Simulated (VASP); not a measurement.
# InBi (F-43m) in VASP: notebook

The runs below take InBi through single point, relaxation of cell and atoms, with r2SCAN.

Everything below comes from runs of VASP 6.6.1. Logs are shortened: lines on timing, memory, paths and dates and some standing lists are left out, and cuts for length are marked.

## Step 1: The cell of the first run

Symmetry: F-43m, No. 216, cubic system. Conventional cell: a = 6.908 Å, b = 6.908 Å, c = 6.908 Å, α = 90.00°, β = 90.00°, γ = 90.00°. Within 3.9 Å of In (site symmetry -43m) lie 4 Bi at 2.99 Å. Within 3.9 Å of Bi (site symmetry -43m) lie 4 In at 2.99 Å.

## Step 2: Single point, r2SCAN

Input file POSCAR:

```
InBi
1.0
    0.0000000000      3.4541613491      3.4541613491
    3.4541613491      0.0000000000      3.4541613491
    3.4541613491      3.4541613491      0.0000000000
In Bi
1 1
Direct
    0.0000000000      0.0000000000      0.0000000000
    0.2500000000      0.2500000000      0.2500000000
```

Input file INCAR.step1:

```
PREC = Accurate
ENCUT = 520
ISMEAR = -1
SIGMA = 0.05
LREAL = F
LASPH = T
NELM = 100
NBANDS = 21
GGA = PE
ALGO = Normal
EDIFF = 1E-4
LWAVE = T
LCHARG = F
```

Input file INCAR.step2:

```
PREC = Accurate
ENCUT = 520
EDIFF = 1E-6
ISMEAR = -1
SIGMA = 0.05
LREAL = F
LASPH = T
NELM = 100
ALGO = Normal
ISIF = 2
LWAVE = F
LCHARG = F
METAGGA = R2SCAN
LMIXTAU = T
NBANDS = 21
ISTART = 1
```

Input file KPOINTS:

```
Automatic mesh
0
Gamma
  7 7 7
```

Potentials or basis: VASP PAW PBE potentials, release 64 (In_d, Bi_d).

The run is started by

```console
$ cat potpaw_PBE.64/In_d/POTCAR potpaw_PBE.64/Bi_d/POTCAR > POTCAR
$ cp INCAR.step1 INCAR
$ mpirun -np 1 vasp_std > vasp.out
$ cp INCAR.step2 INCAR
$ mpirun -np 1 vasp_std > vasp.out
```

OUTCAR:

```text
PREC = Accurate
   ENCUT = 520
   EDIFF = 1E-6
   ISMEAR = -1
   LREAL = F
   LASPH = T
   NELM = 100
   ISIF = 2
   METAGGA = R2SCAN
   ISTART = 1

 ion  position               nearest neighbor table
   1  0.000  0.000  0.000-   2 2.99   2 2.99   2 2.99   2 2.99
   2  0.250  0.250  0.250-   1 2.99   1 2.99   1 2.99   1 2.99

  LATTYP: Found a face centered cubic cell.
 ALAT       =     6.9083226982

  Lattice vectors:

 A1 = (   0.0000000000,   3.4541613491,   3.4541613491)
 A2 = (   3.4541613491,   0.0000000000,   3.4541613491)
 A3 = (   3.4541613491,   3.4541613491,   0.0000000000)

Analysis of symmetry for initial positions (statically):
=====================================================================
 Subroutine PRICEL returns:
 Original cell was already a primitive cell.

 Routine SETGRP: Setting up the symmetry group for a
 face centered cubic supercell.

 Subroutine GETGRP returns: Found 24 space group operations
 (whereof 24 operations were pure point group operations)
 out of a pool of 48 trial point group operations.

The static configuration has the point symmetry T_d .

Analysis of symmetry for dynamics (positions and initial velocities):
=====================================================================
 Subroutine PRICEL returns:
 Original cell was already a primitive cell.

 Routine SETGRP: Setting up the symmetry group for a
 face centered cubic supercell.

 Subroutine GETGRP returns: Found 24 space group operations
 (whereof 24 operations were pure point group operations)
 out of a pool of 48 trial point group operations.

The dynamic configuration has the point symmetry T_d .

 Subroutine INISYM returns: Found 24 space group operations
 (whereof 24 operations are pure point group operations),
 and found     1 'primitive' translations

----------------------------------------------------------------------------------------

                                     Primitive cell

  volume of cell :      82.4248

  direct lattice vectors                    reciprocal lattice vectors
     0.000000000  3.454161349  3.454161349    -0.144752937  0.144752937  0.144752937
     3.454161349  0.000000000  3.454161349     0.144752937 -0.144752937  0.144752937
     3.454161349  3.454161349  0.000000000     0.144752937  0.144752937 -0.144752937

  length of vectors
     4.884921827  4.884921827  4.884921827     0.250719441  0.250719441  0.250719441

[... 70 lines left out ...]
   LNONCOLLINEAR =      F non collinear calculations
   LSORBIT =      F    spin-orbit coupling
   LASPH  =      T    aspherical Exc in radial PAW
   ENCUT  =  520.0 eV  38.22 Ry    6.18 a.u.   9.08  9.08  9.08*2*pi/ulx,y,z
   NELM   =    100;   NELMIN=  2; NELMDL=  0     # of ELM steps
   EDIFF  = 0.1E-05   stopping-criterion for ELM
   LREAL  =      F    real-space projection
   EDIFFG = 0.1E-04   stopping-criterion for IOM
   NSW    =      0    number of steps for IOM
   IBRION =     -1    ionic relax: 0-MD 1-quasi-New 2-CG
   NFREE  =      0    steps in history (QN), initial steepest desc. (CG)
   ISIF   =      2    stress and relaxation
   ISYM   =      2    0-nonsym 1-usesym 2-fastsym
   POTIM  = 0.5000    time-step for ionic-motion
   TEBEG  =    0.0;   TEEND  =   0.0 temperature during run
   PSTRESS=    0.0 pullay stress
   NELECT =      28.0000    total number of electrons
   NUPDOWN=      -1.0000    fix difference up-down
   EMIN   =  10.00;   EMAX   =-10.00  energy-range for DOS
   EFERMI =   0.00;   METHOD = LEGACY
   ISMEAR =    -1;   SIGMA  =   0.05  broadening in eV -4-tet -1-fermi 0-gaus
   EFERMI_NEDOS =   21; number of points for ismear=-14 and -15
   IALGO  =     38    algorithm
   IMIX   =      4    mixing-type and parameters
     AMIX     =   0.40;   BMIX     =  1.00
     AMIX_MAG =   1.60;   BMIX_MAG =  1.00
  volume/ion in A,a.u.               =      41.21       278.11
  Fermi-wavevector in a.u.,A,eV,Ry     =   1.142286  2.158608 17.753120  1.304818
  Thomas-Fermi vector in A             =   2.278984
   LORBIT       =      0    0 simple, 1 ext, 2 COOP (PROOUT), +10 PAW based schemes
   METAGGA = R2SCAN    functional components
   LHFCALC =     F    Hartree Fock is set to
   AEXX    =    0.0000 exact exchange contribution
   IVDW    =     0    specifies the selected vdW correction
   LEPSILON=     F    determine dielectric tensor
   LRPA    =     F    only Hartree local field effects (RPA)
 non-spin polarized calculation
  energy-cutoff  :      520.00
  volume of cell :       82.42
 maximum number of plane-waves:      2239
   NGX = 19   NGY = 19   NGZ = 19

 number of electron      27.9999999 magnetization

 Free energy of the ion-electron system (eV)
  ---------------------------------------------------
  ext. energy  EPLUGINS =         0.00000000
  ---------------------------------------------------
  free energy    TOTEN  =       -81.20304100 eV

  energy without entropy =      -81.20047708  energy(sigma->0) =      -81.20175904

 E-fermi :   3.7016     XC(G=0):  -8.8160

 val. band max:        3.5286035917   @ k =   0.1429   0.0000   0.0000
 cond. band min:       3.7494540489   @ k =   0.0000   0.0000   0.0000
 fundamental gap:      0.2208504572
 Fermi energy:         3.7016061798

 k-point     1 :       0.0000    0.0000    0.0000
  band No.  band energies     occupation
      1     -19.1893      2.00000
      2     -19.1893      2.00000
      3     -19.1893      2.00000
      4     -19.1635      2.00000
      5     -19.1635      2.00000
      6     -11.3094      2.00000
[... 469 lines left out ...]
     20      12.7660      0.00000
     21      14.0960      0.00000

------------------------ aborting loop because EDIFF is reached ----------------------------------------

  FORCE on cell =-STRESS in cart. coord.  units (eV):
  Direction    XX          YY          ZZ          XY          YZ          ZX
  --------------------------------------------------------------------------------------
  -------------------------------------------------------------------------------------
  Total       -1.0592386     -1.0592386     -1.0592386     -0.0000000     -0.0000000      0.0000000
  in kB      -20.5895346    -20.5895346    -20.5895346     -0.0000000     -0.0000000      0.0000000
  external PRESSURE =     -20.5895346 kB  Pullay stress =       0.0000000 kB

 VOLUME and BASIS-vectors are now :
 -----------------------------------------------------------------------------
  energy-cutoff  :      520.00
  volume of cell :       82.42
      direct lattice vectors                 reciprocal lattice vectors
     0.000000000  3.454161349  3.454161349    -0.144752937  0.144752937  0.144752937
     3.454161349  0.000000000  3.454161349     0.144752937 -0.144752937  0.144752937
     3.454161349  3.454161349  0.000000000     0.144752937  0.144752937 -0.144752937

 POSITION                                       TOTAL-FORCE (eV/Angst)
 -----------------------------------------------------------------------------------
      0.00000      0.00000      0.00000         0.000000      0.000000      0.000000
      1.72708      1.72708      1.72708        -0.000000     -0.000000     -0.000000
 -----------------------------------------------------------------------------------
    total drift:                                0.000000      0.000000      0.000000

  FREE ENERGIE OF THE ION-ELECTRON SYSTEM (eV)
  ---------------------------------------------------
  free  energy   TOTEN  =       -81.2030410044 eV

  energy  without entropy=      -81.2004770820  energy(sigma->0) =      -81.20175904
```

It took 71 s on 1 thread of Intel Xeon 6975P-C (Granite Rapids), shared host; peak memory 0.23 GiB.

Results:

| Property | Result |
| --- | --- |
| Free energy | -81.2030 eV |
| Pressure | -2.1 GPa |
| Band gap on the k mesh | zero (filled and empty bands touch) |

Levels at points of the mesh, in eV from the Fermi level:
| k point | band 11 | band 12 | band 13 | band 14 | band 15 | band 16 | band 17 | band 18 |
| --- | --- | --- | --- | --- | --- | --- | --- | --- |
| (0.00, 0.00, 0.00) | -11.61 | -1.85 | 0.05 | 0.05 | 0.05 | 3.12 | 3.12 | 3.12 |

Caveat: the PAW data sets were made with another functional, which shifts forces and pressure a little; spin-orbit coupling is left out, which moves the levels of the heavy elements.

## Step 3: Relaxation of cell and atoms, r2SCAN, target pressure -2 GPa, at which the enthalpy is minimised

This run uses another cell than the first one, of 38.74 Å³/atom.

Input file POSCAR:

```
InBi
1.0
    0.0000000000      3.3835400000      3.3835400000
    3.3835400000      0.0000000000      3.3835400000
    3.3835400000      3.3835400000      0.0000000000
In Bi
1 1
Direct
    0.0000000000      0.0000000000      0.0000000000
    0.2500000000      0.2500000000      0.2500000000
```

Input file INCAR.step1:

```
ALGO     = Normal         # electronic algorithm
EDIFF    = 1E-4           # SCF threshold, eV
ENCUT    = 600            # plane-wave cutoff, eV
GGA      = PE             # functional
ISMEAR   = -1             # smearing method
LASPH    = True           # aspherical terms in the spheres
LCHARG   = False          # write CHGCAR
LREAL    = False          # projectors in reciprocal space
LWAVE    = True           # write WAVECAR
NELM     = 60             # most SCF steps
PREC     = Accurate       # precision mode
SIGMA    = 0.05           # smearing width, eV
```

Input file INCAR.step2:

```
ALGO     = Normal         # electronic algorithm
EDIFF    = 1E-7           # SCF threshold, eV
EDIFFG   = -0.01          # ionic threshold
ENCUT    = 600            # plane-wave cutoff, eV
IBRION   = 2              # ionic algorithm
ISIF     = 3              # what is computed and relaxed
ISMEAR   = -1             # smearing method
ISTART   = 1            
LASPH    = True           # aspherical terms in the spheres
LCHARG   = False          # write CHGCAR
LMIXTAU  = True         
LREAL    = False          # projectors in reciprocal space
LWAVE    = False          # write WAVECAR
METAGGA  = R2SCAN         # meta-GGA
NELM     = 60             # most SCF steps
NSW      = 80             # ionic steps
PREC     = Accurate       # precision mode
PSTRESS  = -20.0        
SIGMA    = 0.05           # smearing width, eV
```

Input file KPOINTS:

```
k-points
0
Gamma
  7 7 7
```

Potentials or basis: VASP PAW PBE potentials, release 64 (In_d, Bi_d).

The run is started by

```console
$ cat potpaw_PBE.64/In_d/POTCAR potpaw_PBE.64/Bi_d/POTCAR > POTCAR
$ cp INCAR.step1 INCAR
$ mpirun -np 1 vasp_std > vasp.out
$ cp INCAR.step2 INCAR
$ mpirun -np 1 vasp_std > vasp.out
```

Wall time 4.6 min (1 thread of Intel Xeon 6975P-C (Granite Rapids), shared host); peak memory 0.29 GiB.

It converged, with:

- Free energy: -81.2046 eV
- Relaxed volume: 41.15 Å³/atom
- Relaxed cell: a = 4.883 Å, b = 4.883 Å, c = 4.883 Å, α = 60.00°, β = 60.00°, γ = 60.00°
- Space group after relaxing (to 0.1 Å): F-43m (No. 216)
- Energy change on relaxing (the run minimises the enthalpy): +17.0 meV/atom
- Ionic steps: 3
- Pressure after relaxing: -2.0 GPa
- Band gap on the k mesh: zero (filled and empty bands touch)

Step by step:
```tsv
step	energy change (eV)	largest force (eV/Å)	pressure (GPa)	volume (Å³)
1	0.0000	0.0000	-0.14	77.47
2	0.0382	0.0000	-2.10	82.63
3	0.0340	0.0000	-2.00	82.30
```

Final structure:
```xyz
2
Lattice="0.0000 3.4525 3.4525 3.4525 0.0000 3.4525 3.4525 3.4525 0.0000" Properties=species:S:1:pos:R:3 pbc="T T T"
In    0.0000    0.0000    0.0000
Bi    1.7262    1.7262    1.7262
```

Levels at points of the mesh, in eV from the Fermi level:
| k point | band 11 | band 12 | band 13 | band 14 | band 15 | band 16 | band 17 | band 18 |
| --- | --- | --- | --- | --- | --- | --- | --- | --- |
| (0.00, 0.00, 0.00) | -11.61 | -1.85 | 0.05 | 0.05 | 0.05 | 3.12 | 3.12 | 3.12 |

Caveat: the cell is relaxed towards a set pressure, so the run minimises the enthalpy, not the energy; the PAW data sets were made with another functional, which shifts forces and pressure a little; spin-orbit coupling is left out, which moves the levels of the heavy elements.
